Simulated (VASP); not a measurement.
# TaRu (Cmmm) in VASP: further runs

TaRu is run at these levels: PBEsol; tasks: single point.

Everything below comes from runs of VASP 6.6.1. Logs are shortened: lines on timing, memory, paths and dates and some standing lists are left out, and cuts for length are marked.

## Step 1: The cell of the first run

Symmetry: Cmmm, No. 65, orthorhombic system. Conventional cell: a = 3.176 Å, b = 4.496 Å, c = 4.329 Å, α = 90.00°, β = 90.00°, γ = 90.00°. Ta (site symmetry mmm) has 8 Ru at 2.68 to 3.12 Å and 6 Ta at 2.75 to 3.18 Å within 3.5 Å. Within 3.5 Å of Ru (site symmetry mmm) lie 8 Ta at 2.68 to 3.12 Å and 6 Ru at 2.75 to 3.18 Å.

## Step 2: Single point, PBEsol (strain -0.040 along x and y, +0.040 along z)

The input, INCAR:

```
SYSTEM = TaRu
  PREC = Accurate
  ENCUT = 520
  EDIFF = 1E-6
  ISMEAR = 0
  SIGMA = 0.15
  LREAL = .FALSE.
  LASPH = .TRUE.
  NELM = 60
  ALGO = Fast
  ISIF = 2
  LWAVE = .FALSE.
  LCHARG = .FALSE.
  GGA = PS
  NBANDS = 20
```

The input, KPOINTS:

```
regular mesh
0
G
  18 18 12
  0 0 0
```

The input, POSCAR:

```
TaRu
1.0
    1.5879571200     -2.2479484800      0.0000000000
    1.5879571200      2.2479484800      0.0000000000
    0.0000000000      0.0000000000      4.3289199200
Ta Ru
1 1
Direct
    0.5000000000      0.5000000000      0.5000000000
    0.0000000000      0.0000000000      0.0000000000
```

Potentials or basis: VASP PAW PBE potentials, release 64 (Ta_pv, Ru_pv).

Launch:

```bash
> cat potpaw_PBE.64/Ta_pv/POTCAR potpaw_PBE.64/Ru_pv/POTCAR > POTCAR
> mpirun -np 1 vasp_std > vasp.out
```

OUTCAR:

```text
SYSTEM = TaRu
   PREC = Accurate
   ENCUT = 520
   EDIFF = 1E-6
   ISMEAR = 0
   LREAL = .FALSE.
   LASPH = .TRUE.
   NELM = 60
   ISIF = 2
   GGA = PS

 ion  position               nearest neighbor table
   1  0.500  0.500  0.500-   2 2.68   2 2.68   2 2.68   2 2.68   2 3.12   2 3.12   2 3.12   2 3.12

   2  0.000  0.000  0.000-   1 2.68   1 2.68   1 2.68   1 2.68   1 3.12   1 3.12   1 3.12   1 3.12

  LATTYP: Found a base centered orthorhombic cell.
 ALAT       =     3.1759142400
 B/A-ratio  =     1.4156229105
 C/A-ratio  =     1.3630468561

  Lattice vectors:

 A1 = (   1.5879571200,  -2.2479484800,   0.0000000000)
 A2 = (   1.5879571200,   2.2479484800,   0.0000000000)
 A3 = (   0.0000000000,   0.0000000000,   4.3289199200)

Analysis of symmetry for initial positions (statically):
=====================================================================
 Subroutine PRICEL returns:
 Original cell was already a primitive cell.

 Routine SETGRP: Setting up the symmetry group for a
 base centered orthorhombic supercell.

 Subroutine GETGRP returns: Found  8 space group operations
 (whereof  8 operations were pure point group operations)
 out of a pool of  8 trial point group operations.

The static configuration has the point symmetry D_2h.

Analysis of symmetry for dynamics (positions and initial velocities):
=====================================================================
 Subroutine PRICEL returns:
 Original cell was already a primitive cell.

 Routine SETGRP: Setting up the symmetry group for a
 base centered orthorhombic supercell.

 Subroutine GETGRP returns: Found  8 space group operations
 (whereof  8 operations were pure point group operations)
 out of a pool of  8 trial point group operations.

The dynamic configuration has the point symmetry D_2h.

 Subroutine INISYM returns: Found  8 space group operations
 (whereof  8 operations are pure point group operations),
 and found     1 'primitive' translations

----------------------------------------------------------------------------------------

                                     Primitive cell

  volume of cell :      30.9054

  direct lattice vectors                    reciprocal lattice vectors
[... 75 lines left out ...]
   NGX,Y,Z   is equivalent  to a cutoff of  12.08, 12.08, 12.29 a.u.
   NGXF,Y,Z  is equivalent  to a cutoff of  24.16, 24.16, 24.58 a.u.
 SYSTEM =  TaRu
   PREC   = accura    normal or accurate (medium, high low for compatibility)
   ISTART =      0    job   : 0-new  1-cont  2-samecut
   ICHARG =      2    charge: 1-file 2-atom 10-const
   ISPIN  =      1    spin polarized calculation?
   LNONCOLLINEAR =      F non collinear calculations
   LSORBIT =      F    spin-orbit coupling
   LASPH  =      T    aspherical Exc in radial PAW
   ENCUT  =  520.0 eV  38.22 Ry    6.18 a.u.   5.12  5.12  8.05*2*pi/ulx,y,z
   NELM   =     60;   NELMIN=  2; NELMDL= -5     # of ELM steps
   EDIFF  = 0.1E-05   stopping-criterion for ELM
   LREAL  =      F    real-space projection
   EDIFFG = 0.1E-04   stopping-criterion for IOM
   NSW    =      0    number of steps for IOM
   IBRION =     -1    ionic relax: 0-MD 1-quasi-New 2-CG
   NFREE  =      0    steps in history (QN), initial steepest desc. (CG)
   ISIF   =      2    stress and relaxation
   ISYM   =      2    0-nonsym 1-usesym 2-fastsym
   POTIM  = 0.5000    time-step for ionic-motion
   TEBEG  =    0.0;   TEEND  =   0.0 temperature during run
   PSTRESS=    0.0 pullay stress
   NELECT =      25.0000    total number of electrons
   NUPDOWN=      -1.0000    fix difference up-down
   EMIN   =  10.00;   EMAX   =-10.00  energy-range for DOS
   EFERMI =   0.00;   METHOD = LEGACY
   ISMEAR =     0;   SIGMA  =   0.15  broadening in eV -4-tet -1-fermi 0-gaus
   EFERMI_NEDOS =   21; number of points for ismear=-14 and -15
   IALGO  =     68    algorithm
   IMIX   =      4    mixing-type and parameters
     AMIX     =   0.40;   BMIX     =  1.00
     AMIX_MAG =   1.60;   BMIX_MAG =  1.00
  volume/ion in A,a.u.               =      15.45       104.28
  Fermi-wavevector in a.u.,A,eV,Ry     =   1.525375  2.882541 31.657611  2.326769
  Thomas-Fermi vector in A             =   2.633554
   LORBIT       =      0    0 simple, 1 ext, 2 COOP (PROOUT), +10 PAW based schemes
   GGA     = PS    functional components
   LHFCALC =     F    Hartree Fock is set to
   AEXX    =    0.0000 exact exchange contribution
   IVDW    =     0    specifies the selected vdW correction
   LEPSILON=     F    determine dielectric tensor
   LRPA    =     F    only Hartree local field effects (RPA)
 non-spin polarized calculation
 RMM-DIIS sequential band-by-band and
 Gauss-broadening in eV      SIGMA  =   0.15
  energy-cutoff  :      520.00
  volume of cell :       30.91
 maximum number of plane-waves:       852
   NGX = 11   NGY = 11   NGZ = 17

 number of electron      25.0000005 magnetization

 Free energy of the ion-electron system (eV)
  ---------------------------------------------------
  ext. energy  EPLUGINS =         0.00000000
  ---------------------------------------------------
  free energy    TOTEN  =       -22.90985375 eV

  energy without entropy =      -22.88320335  energy(sigma->0) =      -22.89652855

 E-fermi :   9.0476     XC(G=0): -13.5200

 val. band max:        9.0427906229   @ k =   0.2778   0.0556   0.0833
 cond. band min:       9.0481061612   @ k =   0.3333   0.0556   0.4167
 fundamental gap:      0.0053155383
 Fermi energy:         9.0475820307

 k-point     1 :       0.0000    0.0000    0.0000
  band No.  band energies     occupation
      1     -33.7516      2.00000
      2     -33.5442      2.00000
      3     -33.3177      2.00000
      4     -25.2888      2.00000
      5     -24.6669      2.00000
      6     -24.4474      2.00000
[... 541 lines left out ...]
     19      19.7598      0.00000
     20      22.3956      0.00000

 [... further k-points ...]
[... 5 lines left out ...]
  --------------------------------------------------------------------------------------
  -------------------------------------------------------------------------------------
  Total        0.0185331      1.2821800     -1.2793578      0.0000000      0.0000000      0.0000000
  in kB        0.9607824     66.4698830    -66.3235766      0.0000000      0.0000000      0.0000000
  external PRESSURE =       0.3690296 kB  Pullay stress =       0.0000000 kB

 VOLUME and BASIS-vectors are now :
 -----------------------------------------------------------------------------
  energy-cutoff  :      520.00
  volume of cell :       30.91
      direct lattice vectors                 reciprocal lattice vectors
     1.587957120 -2.247948480  0.000000000     0.314869963 -0.222425026  0.000000000
     1.587957120  2.247948480  0.000000000     0.314869963  0.222425026  0.000000000
     0.000000000  0.000000000  4.328919920     0.000000000  0.000000000  0.231004504

 POSITION                                       TOTAL-FORCE (eV/Angst)
 -----------------------------------------------------------------------------------
      1.58796      0.00000      2.16446         0.000000      0.000000      0.000000
      0.00000      0.00000      0.00000        -0.000000      0.000000      0.000000
 -----------------------------------------------------------------------------------
    total drift:                                0.000000      0.000000      0.000000

  FREE ENERGIE OF THE ION-ELECTRON SYSTEM (eV)
  ---------------------------------------------------
  free  energy   TOTEN  =       -22.9098537504 eV

  energy  without entropy=      -22.8832033451  energy(sigma->0) =      -22.89652855
```

stdout:

```text
POSCAR found type information on POSCAR TaRu
 POSCAR found :  2 types and       2 ions
 scaLAPACK will be used
 -----------------------------------------------------------------------------
|                                                                             |
|                                                                             |
|     You enforced a specific xc type in the INCAR file but a different       |
|     I HOPE YOU KNOW WHAT YOU ARE DOING!                                     |
|                                                                             |
 -----------------------------------------------------------------------------

 LDA part: xc-table for (Slater+PW92), standard interpolation
 POSCAR, INCAR and KPOINTS ok, starting setup
 FFT: planning ... GRIDC
 FFT: planning ... GRID_SOFT
 FFT: planning ... GRID
 WAVECAR not read
 entering main loop
```

Run time: 8.3 min. Hardware: 1 thread of Intel Xeon 8259CL, shared host; peak memory 0.47 GiB.

What came out:

```yaml
Free_energy: -22.9099 eV
Pressure: 0.0 GPa
Band_gap_on_the_k_mesh: zero (an odd number of electrons rules out a gap without spin polarisation)
```

Stress tensor (GPa, compression positive):
```
 0.10  0.00  0.00
 0.00  6.65  0.00
 0.00  0.00 -6.63
```

Caveat: the cell differs from its parent crystal (strain -0.040 along x and y, +0.040 along z); the stress differs along the axes, from -7 to 7 GPa; the PAW data sets were made with another functional, which shifts forces and pressure a little; spin-orbit coupling is left out, which moves the levels of the heavy elements.

## Step 3: Single point, PBEsol (strain -0.040 along x and y, +0.080 along z)

The input, INCAR:

```
SYSTEM = TaRu
  PREC = Accurate
  ENCUT = 520
  EDIFF = 1E-6
  ISMEAR = 0
  SIGMA = 0.15
  LREAL = .False.
  LASPH = .True.
  NELM = 80
  ALGO = Fast
  ISIF = 2
  LWAVE = .False.
  LCHARG = .True.
  GGA = PS
  LELF = .True.
  LVHAR = .True.
  NBANDS = 20
```

The input, KPOINTS:

```
regular mesh
0
Gamma
  18 18 12
  0 0 0
```

Edit POSCAR of step 2 so:

```diff
@@ -4,3 +4,3 @@
     1.5879571200      2.2479484800      0.0000000000
-    0.0000000000      0.0000000000      4.3289199200
+    0.0000000000      0.0000000000      4.4954168400
 Ta Ru
```

Potentials or basis: VASP PAW PBE potentials, release 64 (Ta_pv, Ru_pv).

Launch:

```bash
> cat potpaw_PBE.64/Ta_pv/POTCAR potpaw_PBE.64/Ru_pv/POTCAR > POTCAR
> mpirun -np 1 vasp_std > vasp.out
```

OUTCAR:

```text
SYSTEM = TaRu
   PREC = Accurate
   ENCUT = 520
   EDIFF = 1E-6
   ISMEAR = 0
   LREAL = .False.
   LASPH = .True.
   NELM = 80
   ISIF = 2
   GGA = PS

 ion  position               nearest neighbor table
   1  0.500  0.500  0.500-   2 2.75   2 2.75   2 2.75   2 2.75   2 3.18   2 3.18   2 3.18   2 3.18

   2  0.000  0.000  0.000-   1 2.75   1 2.75   1 2.75   1 2.75   1 3.18   1 3.18   1 3.18   1 3.18

  LATTYP: Found a base centered orthorhombic cell.
 ALAT       =     3.1759142400
 B/A-ratio  =     1.4156229105
 C/A-ratio  =     1.4154717352

  Lattice vectors:

 A1 = (   1.5879571200,  -2.2479484800,   0.0000000000)
 A2 = (   1.5879571200,   2.2479484800,   0.0000000000)
 A3 = (   0.0000000000,   0.0000000000,   4.4954168400)

Analysis of symmetry for initial positions (statically):
=====================================================================
 Subroutine PRICEL returns:
 Original cell was already a primitive cell.

 Routine SETGRP: Setting up the symmetry group for a
 base centered orthorhombic supercell.

 Subroutine GETGRP returns: Found  8 space group operations
 (whereof  8 operations were pure point group operations)
 out of a pool of  8 trial point group operations.

The static configuration has the point symmetry D_2h.

Analysis of symmetry for dynamics (positions and initial velocities):
=====================================================================
 Subroutine PRICEL returns:
 Original cell was already a primitive cell.

 Routine SETGRP: Setting up the symmetry group for a
 base centered orthorhombic supercell.

 Subroutine GETGRP returns: Found  8 space group operations
 (whereof  8 operations were pure point group operations)
 out of a pool of  8 trial point group operations.

The dynamic configuration has the point symmetry D_2h.
[... 105 lines left out ...]
   ISIF   =      2    stress and relaxation
   ISYM   =      2    0-nonsym 1-usesym 2-fastsym
   POTIM  = 0.5000    time-step for ionic-motion
   TEBEG  =    0.0;   TEEND  =   0.0 temperature during run
   PSTRESS=    0.0 pullay stress
   NELECT =      25.0000    total number of electrons
   NUPDOWN=      -1.0000    fix difference up-down
   EMIN   =  10.00;   EMAX   =-10.00  energy-range for DOS
   EFERMI =   0.00;   METHOD = LEGACY
   ISMEAR =     0;   SIGMA  =   0.15  broadening in eV -4-tet -1-fermi 0-gaus
   EFERMI_NEDOS =   21; number of points for ismear=-14 and -15
   IALGO  =     68    algorithm
   IMIX   =      4    mixing-type and parameters
     AMIX     =   0.40;   BMIX     =  1.00
     AMIX_MAG =   1.60;   BMIX_MAG =  1.00
  volume/ion in A,a.u.               =      16.05       108.29
  Fermi-wavevector in a.u.,A,eV,Ry     =   1.506306  2.846505 30.871035  2.268957
  Thomas-Fermi vector in A             =   2.617041
   LORBIT       =      0    0 simple, 1 ext, 2 COOP (PROOUT), +10 PAW based schemes
   GGA     = PS    functional components
   LHFCALC =     F    Hartree Fock is set to
   AEXX    =    0.0000 exact exchange contribution
   IVDW    =     0    specifies the selected vdW correction
   LEPSILON=     F    determine dielectric tensor
   LRPA    =     F    only Hartree local field effects (RPA)
 non-spin polarized calculation
 RMM-DIIS sequential band-by-band and
 Gauss-broadening in eV      SIGMA  =   0.15
  energy-cutoff  :      520.00
  volume of cell :       32.09
 maximum number of plane-waves:       882
   NGX = 11   NGY = 11   NGZ = 17

 number of electron      24.9999999 magnetization

 Free energy of the ion-electron system (eV)
  ---------------------------------------------------
  ext. energy  EPLUGINS =         0.00000000
  ---------------------------------------------------
  free energy    TOTEN  =       -22.80939028 eV

  energy without entropy =      -22.77971428  energy(sigma->0) =      -22.79455228

 E-fermi :   8.5491     XC(G=0): -13.3083

 val. band max:        8.5489800602   @ k =   0.0000   0.0000   0.0833
 cond. band min:       8.5502064949   @ k =   0.2222   0.0000   0.2500
 fundamental gap:      0.0012264346
 Fermi energy:         8.5490706692

 k-point     1 :       0.0000    0.0000    0.0000
  band No.  band energies     occupation
      1     -34.1644      2.00000
      2     -34.0036      2.00000
      3     -33.8076      2.00000
      4     -25.8185      2.00000
      5     -25.1888      2.00000
      6     -24.9668      2.00000
[... 541 lines left out ...]
     19      18.4354      0.00000
     20      21.6729      0.00000

 [... further k-points ...]
[... 5 lines left out ...]
  --------------------------------------------------------------------------------------
  -------------------------------------------------------------------------------------
  Total       -1.7192611      0.2135237     -3.9820498     -0.0000000      0.0000000      0.0000000
  in kB      -85.8276723     10.6593722   -198.7889253     -0.0000000      0.0000000      0.0000000
  external PRESSURE =     -91.3190751 kB  Pullay stress =       0.0000000 kB

 VOLUME and BASIS-vectors are now :
 -----------------------------------------------------------------------------
  energy-cutoff  :      520.00
  volume of cell :       32.09
      direct lattice vectors                 reciprocal lattice vectors
     1.587957120 -2.247948480  0.000000000     0.314869963 -0.222425026  0.000000000
     1.587957120  2.247948480  0.000000000     0.314869963  0.222425026  0.000000000
     0.000000000  0.000000000  4.495416840     0.000000000  0.000000000  0.222448782

 POSITION                                       TOTAL-FORCE (eV/Angst)
 -----------------------------------------------------------------------------------
      1.58796      0.00000      2.24771        -0.000000     -0.000000      0.000000
      0.00000      0.00000      0.00000         0.000000      0.000000      0.000000
 -----------------------------------------------------------------------------------
    total drift:                                0.000000      0.000000      0.000000

  FREE ENERGIE OF THE ION-ELECTRON SYSTEM (eV)
  ---------------------------------------------------
  free  energy   TOTEN  =       -22.8093902834 eV

  energy  without entropy=      -22.7797142756  energy(sigma->0) =      -22.79455228
```

Run time: 7.9 min. Hardware: 1 thread of Intel Xeon 8259CL, shared host; peak memory 0.49 GiB.

What came out:

```yaml
Free_energy: -22.8094 eV
Pressure: -9.1 GPa
Band_gap_on_the_k_mesh: zero (an odd number of electrons rules out a gap without spin polarisation)
```

Caveat: the cell differs from its parent crystal (strain -0.040 along x and y, +0.080 along z); the stress differs along the axes, from -20 to 1 GPa; the PAW data sets were made with another functional, which shifts forces and pressure a little; spin-orbit coupling is left out, which moves the levels of the heavy elements.
